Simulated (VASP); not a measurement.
# LiPb (P4/mmm) in VASP: single point with PBEsol

Aim: the single point of LiPb with PBEsol.

Program: VASP 6.6.1. These are calculated values, not measurements. Logs are shortened: lines on timing, memory, paths and dates and some standing lists are left out, and cuts for length are marked.

### Step 1. The cell of the first run

Symmetry: P4/mmm, No. 123, tetragonal system. Conventional cell: a = 3.621 Å, b = 3.621 Å, c = 3.332 Å, α = 90.00°, β = 90.00°, γ = 90.00°. Li (site symmetry 4/mmm) has 8 Pb at 3.05 Å and 6 Li at 3.33 to 3.62 Å within 4.0 Å. Pb (site symmetry 4/mmm) has 8 Li at 3.05 Å and 6 Pb at 3.33 to 3.62 Å within 4.0 Å.

### Step 2. Single point, PBEsol

File INCAR:

```
SYSTEM = LiPb
PREC     = Accurate       ! precision mode
ENCUT    = 520            ! plane-wave cutoff, eV
EDIFF    = 1E-6           ! SCF threshold, eV
ISMEAR   = 0              ! smearing method
SIGMA    = 0.15           ! smearing width, eV
LREAL    = .False.        ! projectors in reciprocal space
LASPH    = .True.         ! aspherical terms in the spheres
NELM     = 100            ! most SCF steps
ALGO     = Fast           ! electronic algorithm
ISIF     = 2              ! what is computed and relaxed
LWAVE    = .False.        ! write WAVECAR
LCHARG   = .False.        ! write CHGCAR
GGA      = PS             ! functional
NBANDS   = 16             ! bands
```

File KPOINTS:

```
Automatic mesh
0
Gamma
  16 16 16
  0 0 0
```

File POSCAR:

```
LiPb
1.0
    3.6212630714      0.0000000000      0.0000000000
    0.0000000000      3.6212630714      0.0000000000
    0.0000000000      0.0000000000      3.3315620256
Li Pb
1 1
Direct
    0.5000000000      0.5000000000      0.5000000000
    0.0000000000      0.0000000000      0.0000000000
```

Potentials or basis: VASP PAW PBE potentials, release 64 (Li_sv, Pb_d).

Started as:

```sh
$ cat potpaw_PBE.64/Li_sv/POTCAR potpaw_PBE.64/Pb_d/POTCAR > POTCAR
$ mpirun -np 1 vasp_std > vasp.out
```

OUTCAR:

```text
SYSTEM = LiPb
   PREC = Accurate
   ENCUT = 520
   EDIFF = 1E-6
   ISMEAR = 0
   LREAL = .False.
   LASPH = .True.
   NELM = 100
   ISIF = 2
   GGA = PS

 ion  position               nearest neighbor table
   1  0.500  0.500  0.500-   2 3.05   2 3.05   2 3.05   2 3.05   2 3.05   2 3.05   2 3.05   2 3.05

   2  0.000  0.000  0.000-   1 3.05   1 3.05   1 3.05   1 3.05   1 3.05   1 3.05   1 3.05   1 3.05

  LATTYP: Found a simple tetragonal cell.
 ALAT       =     3.6212630714
 C/A-ratio  =     0.9200000000

  Lattice vectors:

 A1 = (   3.6212630714,   0.0000000000,   0.0000000000)
 A2 = (   0.0000000000,   3.6212630714,   0.0000000000)
 A3 = (   0.0000000000,   0.0000000000,   3.3315620256)

Analysis of symmetry for initial positions (statically):
=====================================================================
 Subroutine PRICEL returns:
 Original cell was already a primitive cell.

 Routine SETGRP: Setting up the symmetry group for a
 simple tetragonal supercell.

 Subroutine GETGRP returns: Found 16 space group operations
 (whereof 16 operations were pure point group operations)
 out of a pool of 16 trial point group operations.

The static configuration has the point symmetry D_4h.

Analysis of symmetry for dynamics (positions and initial velocities):
=====================================================================
 Subroutine PRICEL returns:
 Original cell was already a primitive cell.

 Routine SETGRP: Setting up the symmetry group for a
 simple tetragonal supercell.

 Subroutine GETGRP returns: Found 16 space group operations
 (whereof 16 operations were pure point group operations)
 out of a pool of 16 trial point group operations.

The dynamic configuration has the point symmetry D_4h.

 Subroutine INISYM returns: Found 16 space group operations
 (whereof 16 operations are pure point group operations),
 and found     1 'primitive' translations

----------------------------------------------------------------------------------------

                                     Primitive cell

  volume of cell :      43.6886

  direct lattice vectors                    reciprocal lattice vectors
     3.621263071  0.000000000  0.000000000     0.276146742  0.000000000  0.000000000
     0.000000000  3.621263071  0.000000000     0.000000000  0.276146742  0.000000000
     0.000000000  0.000000000  3.331562026     0.000000000  0.000000000  0.300159502

  length of vectors
     3.621263071  3.621263071  3.331562026     0.276146742  0.276146742  0.300159502

  position of ions in fractional coordinates (direct lattice)
     0.500000000  0.500000000  0.500000000
     0.000000000  0.000000000  0.000000000

  ion indices of the primitive-cell ions
   primitive index   ion index
                 1           1
                 2           2

----------------------------------------------------------------------------------------

 KPOINTS: Automatic mesh

Automatic generation of k-mesh.
 Grid dimensions read from file:
 generate k-points for:   16   16   16

 Generating k-lattice:

  Cartesian coordinates                     Fractional coordinates (reciprocal lattice)
     0.017259171  0.000000000  0.000000000     0.062500000  0.000000000  0.000000000
     0.000000000  0.017259171  0.000000000     0.000000000  0.062500000  0.000000000
     0.000000000  0.000000000  0.018759969     0.000000000  0.000000000  0.062500000

  Length of vectors
     0.017259171  0.017259171  0.018759969

  Shift w.r.t. Gamma in fractional coordinates (k-lattice)
     0.000000000  0.000000000  0.000000000

 Subroutine IBZKPT returns following result:
 ===========================================

 Found    405 irreducible k-points:

 Following reciprocal coordinates:
            Coordinates               Weight
  0.000000  0.000000  0.000000      1.000000
  0.062500  0.000000  0.000000      4.000000
  0.125000  0.000000  0.000000      4.000000
  0.187500  0.000000  0.000000      4.000000
  0.250000  0.000000  0.000000      4.000000
  0.312500  0.000000  0.000000      4.000000
[... 16 lines left out ...]
  0.437500  0.125000  0.000000      8.000000
  0.500000  0.125000  0.000000      4.000000
 [... further k-points ...]
   k-points           NKPTS =    405   k-points in BZ     NKDIM =    405   number of bands    NBANDS=     16
   number of dos      NEDOS =    301   number of ions     NIONS =      2
   total plane-waves  NPLWV =  21952
   dimension x,y,z NGX =    28 NGY =   28 NGZ =   28
   dimension x,y,z NGXF=    56 NGYF=   56 NGZF=   56
   ions per type =               1   1
   NGX,Y,Z   is equivalent  to a cutoff of  12.85, 12.85, 13.97 a.u.
   NGXF,Y,Z  is equivalent  to a cutoff of  25.71, 25.71, 27.94 a.u.
 SYSTEM =  LiPb
   PREC   = accura    normal or accurate (medium, high low for compatibility)
   ISTART =      0    job   : 0-new  1-cont  2-samecut
   ICHARG =      2    charge: 1-file 2-atom 10-const
   ISPIN  =      1    spin polarized calculation?
   LNONCOLLINEAR =      F non collinear calculations
   LSORBIT =      F    spin-orbit coupling
   LASPH  =      T    aspherical Exc in radial PAW
   ENCUT  =  520.0 eV  38.22 Ry    6.18 a.u.   6.73  6.73  6.19*2*pi/ulx,y,z
   NELM   =    100;   NELMIN=  2; NELMDL= -5     # of ELM steps
   EDIFF  = 0.1E-05   stopping-criterion for ELM
   LREAL  =      F    real-space projection
   EDIFFG = 0.1E-04   stopping-criterion for IOM
   NSW    =      0    number of steps for IOM
   IBRION =     -1    ionic relax: 0-MD 1-quasi-New 2-CG
   NFREE  =      0    steps in history (QN), initial steepest desc. (CG)
   ISIF   =      2    stress and relaxation
   ISYM   =      2    0-nonsym 1-usesym 2-fastsym
   POTIM  = 0.5000    time-step for ionic-motion
   TEBEG  =    0.0;   TEEND  =   0.0 temperature during run
   PSTRESS=    0.0 pullay stress
   NELECT =      17.0000    total number of electrons
   NUPDOWN=      -1.0000    fix difference up-down
   EMIN   =  10.00;   EMAX   =-10.00  energy-range for DOS
   EFERMI =   0.00;   METHOD = LEGACY
   ISMEAR =     0;   SIGMA  =   0.15  broadening in eV -4-tet -1-fermi 0-gaus
   EFERMI_NEDOS =   21; number of points for ismear=-14 and -15
   IALGO  =     68    algorithm
   IMIX   =      4    mixing-type and parameters
     AMIX     =   0.40;   BMIX     =  1.00
     AMIX_MAG =   1.60;   BMIX_MAG =  1.00
  volume/ion in A,a.u.               =      21.84       147.41
  Fermi-wavevector in a.u.,A,eV,Ry     =   1.195185  2.258572 19.435475  1.428467
  Thomas-Fermi vector in A             =   2.331157
   LORBIT       =      0    0 simple, 1 ext, 2 COOP (PROOUT), +10 PAW based schemes
   GGA     = PS    functional components
   LHFCALC =     F    Hartree Fock is set to
   AEXX    =    0.0000 exact exchange contribution
   IVDW    =     0    specifies the selected vdW correction
   LEPSILON=     F    determine dielectric tensor
   LRPA    =     F    only Hartree local field effects (RPA)
 non-spin polarized calculation
 RMM-DIIS sequential band-by-band and
 Gauss-broadening in eV      SIGMA  =   0.15
  energy-cutoff  :      520.00
  volume of cell :       43.69
 maximum number of plane-waves:      1208
 NGX is ok and might be reduce to    28
   NGX = 13   NGY = 13   NGZ = 13

 number of electron      16.9999996 magnetization

 Free energy of the ion-electron system (eV)
  ---------------------------------------------------
  ext. energy  EPLUGINS =         0.00000000
  ---------------------------------------------------
  free energy    TOTEN  =        -6.54357161 eV

  energy without entropy =       -6.53663413  energy(sigma->0) =       -6.54010287

 E-fermi :   5.5342     XC(G=0):  -9.6245

 val. band max:        5.5307322283   @ k =   0.2500   0.0000   0.4375
 cond. band min:       5.5468375955   @ k =   0.3125   0.0000   0.2500
 fundamental gap:      0.0161053673
 Fermi energy:         5.5341984307

 k-point     1 :       0.0000    0.0000    0.0000
  band No.  band energies     occupation
      1     -40.4440      2.00000
      2     -11.3662      2.00000
      3     -11.2497      2.00000
      4     -11.0555      2.00000
      5     -11.0184      2.00000
      6     -11.0184      2.00000
[... 8 lines left out ...]
     15      17.8990      0.00000
     16      18.9953      0.00000

 k-point     2 :       0.0625    0.0000    0.0000
  band No.  band energies     occupation
      1     -40.4440      2.00000
      2     -11.3645      2.00000
      3     -11.2442      2.00000
      4     -11.0581      2.00000
      5     -11.0206      2.00000
      6     -11.0182      2.00000
[... 8 lines left out ...]
     15      17.7458      0.00000
     16      18.7931      0.00000

 k-point     3 :       0.1250    0.0000    0.0000
  band No.  band energies     occupation
      1     -40.4439      2.00000
      2     -11.3600      2.00000
      3     -11.2282      2.00000
      4     -11.0652      2.00000
      5     -11.0269      2.00000
      6     -11.0177      2.00000
[... 8 lines left out ...]
     15      17.3597      0.00000
     16      18.2175      0.00000

 k-point     4 :       0.1875    0.0000    0.0000
  band No.  band energies     occupation
      1     -40.4437      2.00000
      2     -11.3545      2.00000
      3     -11.2033      2.00000
      4     -11.0759      2.00000
      5     -11.0362      2.00000
      6     -11.0168      2.00000
[... 8 lines left out ...]
     15      16.8946      0.00000
     16      17.4046      0.00000
[... 324 lines left out ...]
 k-point    22 :       0.3750    0.1250    0.0000
  band No.  band energies     occupation
      1     -40.4430      2.00000
      2     -11.3300      2.00000
      3     -11.1232      2.00000
      4     -11.0965      2.00000
      5     -11.0664      2.00000
      6     -11.0223      2.00000
[... 8 lines left out ...]
     15      16.2024      0.00000
     16      16.9646      0.00000

 k-point    23 :       0.4375    0.1250    0.0000
  band No.  band energies     occupation
      1     -40.4429      2.00000
      2     -11.3276      2.00000
      3     -11.1304      2.00000
      4     -11.0787      2.00000
      5     -11.0725      2.00000
      6     -11.0216      2.00000
[... 8 lines left out ...]
     15      15.9809      0.00000
     16      16.3438      0.00000

 k-point    24 :       0.5000    0.1250    0.0000
  band No.  band energies     occupation
      1     -40.4428      2.00000
      2     -11.3268      2.00000
      3     -11.1330      2.00000
      4     -11.0747      2.00000
      5     -11.0724      2.00000
      6     -11.0214      2.00000
[... 8 lines left out ...]
     15      15.9043      0.00000
     16      16.0065      0.00000

 [... further k-points ...]

------------------------ aborting loop because EDIFF is reached ----------------------------------------

  FORCE on cell =-STRESS in cart. coord.  units (eV):
  Direction    XX          YY          ZZ          XY          YZ          ZX
  --------------------------------------------------------------------------------------
  -------------------------------------------------------------------------------------
  Total       -0.2683121     -0.2683121      0.3306890      0.0000000      0.0000000      0.0000000
  in kB       -9.8397213     -9.8397213     12.1272500      0.0000000      0.0000000      0.0000000
  external PRESSURE =      -2.5173975 kB  Pullay stress =       0.0000000 kB

 VOLUME and BASIS-vectors are now :
 -----------------------------------------------------------------------------
  energy-cutoff  :      520.00
  volume of cell :       43.69
      direct lattice vectors                 reciprocal lattice vectors
     3.621263071  0.000000000  0.000000000     0.276146742  0.000000000  0.000000000
     0.000000000  3.621263071  0.000000000     0.000000000  0.276146742  0.000000000
     0.000000000  0.000000000  3.331562026     0.000000000  0.000000000  0.300159502

 POSITION                                       TOTAL-FORCE (eV/Angst)
 -----------------------------------------------------------------------------------
      1.81063      1.81063      1.66578         0.000000      0.000000      0.000000
      0.00000      0.00000      0.00000         0.000000      0.000000      0.000000
 -----------------------------------------------------------------------------------
    total drift:                               -0.000000      0.000000      0.000000

  FREE ENERGIE OF THE ION-ELECTRON SYSTEM (eV)
  ---------------------------------------------------
  free  energy   TOTEN  =        -6.5435716121 eV

  energy  without entropy=       -6.5366341310  energy(sigma->0) =       -6.54010287
```

It took 7.2 min on 1 thread of Intel Xeon 8259CL, shared host; peak memory 0.37 GiB.

Results:

```
Free energy            : -6.5436 eV
Band gap on the k mesh : zero (an odd number of electrons rules out a gap without spin polarisation)
```

Caveat: the cutoff is under 1.25 times the usual one of these potentials, so pressure, stress and relaxed cells hold a basis-set (Pulay) error; the PAW data sets were made with another functional, which shifts forces and pressure a little; spin-orbit coupling is left out, which moves the levels of the heavy elements.
